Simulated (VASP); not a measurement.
# Ag2O: molecular dynamics, part 3 of 3

How do the atoms of Ag2O move at these temperatures? The start is a cell from a database of measured crystal structures.

VASP 6.6.1; PBE with D3(BJ); plane waves and PAW (Ag, O).

So far. Step 2 (Relax the host): The run ended after 2 ionic steps, 0.015 eV below its first step, once forces and stress met EDIFFG = -0.02.

The database entry behind the starting cell is an old determination (1922), so it need not match the best structure at ambient conditions.

## Step 3: Molecular dynamics (continued)

Parts of OUTCAR (step 3):

```text
 Found      8 irreducible k-points:

   k-points           NKPTS =      8   k-points in BZ     NKDIM =      8   number of bands    NBANDS=    138

   dimension x,y,z NGX =    40 NGY =   40 NGZ =   40
   dimension x,y,z NGXF=    80 NGYF=   80 NGZF=   80

   ENCUT  =  340.0 eV  24.99 Ry    5.00 a.u.  12.39 12.39 12.39*2*pi/ulx,y,z

   NELECT =     224.0000    total number of electrons

 Edisp (eV)   -7.54625

 E-fermi :   4.1864

 k-point     1 :       0.0000    0.0000    0.0000
  band No.  band energies     occupation
    ...
    109       3.7612      1.99169
    110       3.8375      1.97794
    111       3.9576      1.90031
    112       3.9877      1.85657
    113       4.1147      1.43167
    114       5.7782      0.00000
    115       5.9577      0.00000
    116       6.0708      0.00000
    117       6.2291      0.00000
    118       6.4193      0.00000
    ...

 k-point     2 :       0.5000    0.0000    0.0000
  band No.  band energies     occupation
    ...
    108       3.6505      1.99800
    109       3.6599      1.99774
    110       3.7191      1.99516
    111       3.7912      1.98779
    112       4.0324      1.75830
    113       5.0316      0.00004
    114       5.1235      0.00001
    115       5.9420      0.00000
    116       6.1402      0.00000
    117       6.3926      0.00000
    ...

 Edisp (eV)   -7.54625

  Total     -24.87198   -22.61381   -22.28650     0.95772     2.10876    -1.45241
  in kB     -92.57439   -84.16939   -82.95113     3.56466     7.84887    -5.40590
  external pressure =      -86.56 kB  Pullay stress =        0.00 kB

  energy-cutoff  :      340.00
  volume of cell :      430.46
      direct lattice vectors                 reciprocal lattice vectors
    -4.756527832  4.756527832  4.756527832     0.000000000  0.105118695  0.105118695
     4.756527832 -4.756527832  4.756527832     0.105118695  0.000000000  0.105118695
     4.756527832  4.756527832 -4.756527832     0.105118695  0.105118695  0.000000000

 POSITION                                       TOTAL-FORCE (eV/Angst)
 -----------------------------------------------------------------------------------
      3.64399      1.26330      3.46072        -1.219595      0.960641     -0.914254
     -0.76227      5.71771      3.53116        -0.569870      0.244705      0.210935
      3.82683     -3.42658      3.96635         0.402292     -0.518307     -0.302909
     -1.50457      1.77306      3.96666         0.876566     -1.995180     -0.735032
      3.38607      3.53406      0.66330        -0.392707     -0.448639      0.799203
      3.39370      2.95109      5.98858        -0.520883     -0.456512      0.751210
     -1.29382      3.35225      5.92912         1.376841      2.234623     -0.205576
      3.38587     -0.57603      5.72946        -0.681832     -0.909181      1.136434
      1.24660      3.69108      3.84927         0.071348      0.039693      0.112096
      5.66570     -1.05393      2.88583         0.883907     -0.870902     -0.304956
      1.58289     -1.09104      3.23553        -1.116753      0.609298      0.969455
      0.80583      8.01051     -0.73256         0.351147      0.626480     -0.152753
      1.10216      1.14061      1.49711        -0.339869     -0.240237     -0.057847
      0.92614      0.74755      5.90761        -0.048669      0.377301     -0.027859
      1.26191      5.53751      1.32914        -0.130068      0.104707     -0.389078
      6.63431      1.74299      1.00333        -1.202636     -0.701657      0.105271
      2.20033      2.54078      2.44654         1.461052      0.158434     -0.573328
     -2.54162      6.55515      2.61599        -0.442541     -0.012520     -0.613642
      2.54105      6.79502      2.39243         0.204467     -1.132702      0.708660
     -2.25392      3.01201      2.51051        -0.616294      1.013256      0.195043
      4.47611      4.60563     -4.05155         0.429773      0.457510     -1.054921
      4.60392      4.67362     -0.57908         0.222353      0.475875      0.411385
      4.82316     -0.00197      4.48102         1.370237      0.249724     -0.191500
      5.13906      0.23461      0.44684        -0.349908     -0.307597      0.122851
 -----------------------------------------------------------------------------------
    total drift:                                0.018356     -0.041186     -0.001113

  FREE ENERGIE OF THE ION-ELECTRON SYSTEM (eV)
  ---------------------------------------------------
  free  energy   TOTEN  =       -90.4265931423 eV

  energy  without entropy=      -90.3576503286  energy(sigma->0) =      -90.39212174

[... 7 further parts left out ...]
```

CONTCAR:

```
Ag2O
   1.00000000000000
    -4.7565278317999997    4.7565278317999997    4.7565278317999997
     4.7565278317999997   -4.7565278317999997    4.7565278317999997
     4.7565278317999997    4.7565278317999997   -4.7565278317999997
  Ag              O
    16     8
Direct
     0.4965829965395965    0.7468376762279806    0.5158475465243161
     0.9722294645121446    0.2910619027286790    0.5209096470563050
     0.0567407604419779    0.8192089319245663    0.0420739479620152
     0.6033515637080513    0.2588115344956662    0.0282230964963243
     0.4412203647468156    0.4256644750917820    0.7274346537739974
     0.9397256645557639    0.9862526217649131    0.6669554292537092
     0.9756460514943945    0.4872570128275241    0.2163794902215210
     0.5417216646487384    0.9581917264849754    0.2953673320898938
     0.7926318485452595    0.5356716539836653    0.5190421120876174
     0.1925669290419179    0.8989256796005999    0.4847833916985346
     0.2254260659572446    0.5065059601406768    0.0517019597030385
     0.7650480563618456    0.0077017232276547    0.9267622702975850
     0.2772738542240988    0.2732321795420497    0.2357578124857143
     0.6995818064391771    0.7183547339181043    0.1759362427695956
     0.7218134872908791    0.2723678796217360    0.7147461333533557
     0.2886891076472183    0.8028584619259662    0.8806100302433711
     0.5242611301938177    0.4884728834731801    0.4983790624646010
     0.9640590035097393    0.0078183806337856    0.4218978269755830
     0.9657721237413394    0.5186007547155572    0.9813954698897666
     0.5805208167192183    0.0269730114690291    0.0796898120332064
     0.0582437645461549    0.0446286477266060    0.9546606746982241
     0.4304123949943666    0.4230855372583453    0.9752425528432620
     0.4708323614100375    0.9780438047417795    0.5067972770946175
     0.0716325832490098    0.5871824030790129    0.5648733074288292
```

Rows from the run:

```csv
time (fs),T (K),potential (meV/atom)
1.0,303,0.0
13.0,311,14.0
25.0,395,15.9
37.0,415,11.8
49.0,416,27.5
61.0,503,34.7
73.0,530,32.1
85.0,527,45.9
96.0,620,58.7
108.0,644,69.3
120.0,642,79.8
132.0,724,107.0
144.0,778,107.5
156.0,820,113.5
168.0,831,129.5
180.0,887,136.5
```

Mean square displacement at the end: Ag 0.32 Å², O 0.31 Å².

Positions (Å) and forces (eV/Å) at 180.0 fs:

```xyz
24
Lattice="-4.757 4.757 4.757 4.757 -4.757 4.757 4.757 4.757 -4.757" Properties=species:S:1:pos:R:3:forces:R:3 pbc="T T T"
Ag    3.644    1.263    3.461   -1.220    0.961   -0.914
Ag   -0.762    5.718    3.531   -0.570    0.245    0.211
Ag    3.827   -3.427    3.966    0.402   -0.518   -0.303
Ag   -1.505    1.773    3.967    0.877   -1.995   -0.735
Ag    3.386    3.534    0.663   -0.393   -0.449    0.799
Ag    3.394    2.951    5.989   -0.521   -0.457    0.751
Ag   -1.294    3.352    5.929    1.377    2.235   -0.206
Ag    3.386   -0.576    5.729   -0.682   -0.909    1.136
Ag    1.247    3.691    3.849    0.071    0.040    0.112
Ag    5.666   -1.054    2.886    0.884   -0.871   -0.305
Ag    1.583   -1.091    3.236   -1.117    0.609    0.969
Ag    0.806    8.011   -0.733    0.351    0.626   -0.153
Ag    1.102    1.141    1.497   -0.340   -0.240   -0.058
Ag    0.926    0.748    5.908   -0.049    0.377   -0.028
Ag    1.262    5.538    1.329   -0.130    0.105   -0.389
Ag    6.634    1.743    1.003   -1.203   -0.702    0.105
O     2.200    2.541    2.447    1.461    0.158   -0.573
O    -2.542    6.555    2.616   -0.443   -0.013   -0.614
O     2.541    6.795    2.392    0.204   -1.133    0.709
O    -2.254    3.012    2.511   -0.616    1.013    0.195
O     4.476    4.606   -4.052    0.430    0.458   -1.055
O     4.604    4.674   -0.579    0.222    0.476    0.411
O     4.823   -0.002    4.481    1.370    0.250   -0.191
O     5.139    0.235    0.447   -0.350   -0.308    0.123
```

This step gave:

| Quantity | Value |
| --- | --- |
| electronic cycles | 736 |
| electrons | 224 |
| mean temperature over the second half | 729.8 K |
| mean potential energy over the second half | -3.806 eV/atom |

Second half of the stage. Table of pair distribution g(r) by r; read off at these points:

```csv
r (Å),Ag-Ag,Ag-O,O-O
0.04,0,0,0
0.30,0,0,0
0.64,0,0,0
0.90,0,0,0
1.16,0,0,0
1.41,0,0,0
1.76,0,0,0
2.01,0,6.41,0
2.27,0,1.15,0
2.61,0.624,0,0
2.87,0.707,0.215,0
3.13,2.27,0.085,0
3.39,2.99,0.617,0
3.47,3.27,0.535,0.035
3.73,1.32,1.72,0.21
3.99,0.452,2.11,2.17
4.24,0.283,1.24,4.97
4.59,0.599,0.366,1.09
4.76,0.874,0.635,1.6
4.84,0.714,0.674,1.1
5.10,0.632,1.22,0.528
5.36,0.74,1.41,0.406
5.70,1.69,0.525,0.103
5.96,2.00,0.792,0.152
```

From every step, with the plain mean of all displacements taken off; figures from the saved frames alone differ a little. The mean square displacement by time:

```csv
time (fs),Ag (Å²),O (Å²)
10,7.5e-4,0.00385
20,0.0033,0.0085
30,0.008,0.0072
40,0.0146,0.0087
50,0.0235,0.0164
60,0.0355,0.0234
70,0.0499,0.0259
80,0.0663,0.0318
90,0.0855,0.0423
100,0.108,0.0525
110,0.133,0.0635
120,0.158,0.0858
130,0.184,0.121
140,0.213,0.151
150,0.241,0.175
160,0.268,0.209
170,0.295,0.257
```

## Step 4: Outcome

```json
{
 "stage 1 (rescale, 300 to 900 K)": "mean temperature over the second half 730 K"
}
```

What this shows: Over the second half of the last stage the temperature averages 730 K, against a target of 900 K at its end. The stage lasts 179 fs, and over its second half the mean square displacements average 0.20 Å² for Ag and 0.14 Å² for O. In the last stage some displacements still grow at the end, so the places and amplitudes are not settled. The run is short and the cell small, so averages carry sampling noise and a crystal can overheat past its melting point. The last stage changes its temperature on the way, so its averages belong to no one temperature. Pair distances beyond half the cell's width count periodic images.

Wall times of the underlying runs (VASP, PBE+D3(BJ), Ag2O), all on 4 MPI ranks of Intel Xeon Platinum 8259CL at 2.50GHz (Skylake/Cascade Lake), shared host:

| run | atoms | k-mesh | cutoff | wall time |
| --- | --- | --- | --- | --- |
| cell relaxation | 6 | 4×4×4 | 520 eV | 18 s |
| dynamics of 180 steps | 24 | 2×2×2 | 340 eV | 40 min |

[Lines on the potential files, build, host, timing and source positions are cut from VASP's logs without a mark.]

[Logs are printed without paths, hosts, clocks, repeated set-up lines and the standing remarks that a program may print on its own settings, such as how far it seeks lower states.]

[Hosts, paths, dates, database ids (printed as entryN), source tags and the programs' standing remarks are cut or masked in the printed files.]

[Runs that stopped without an error message from VASP are left out.]
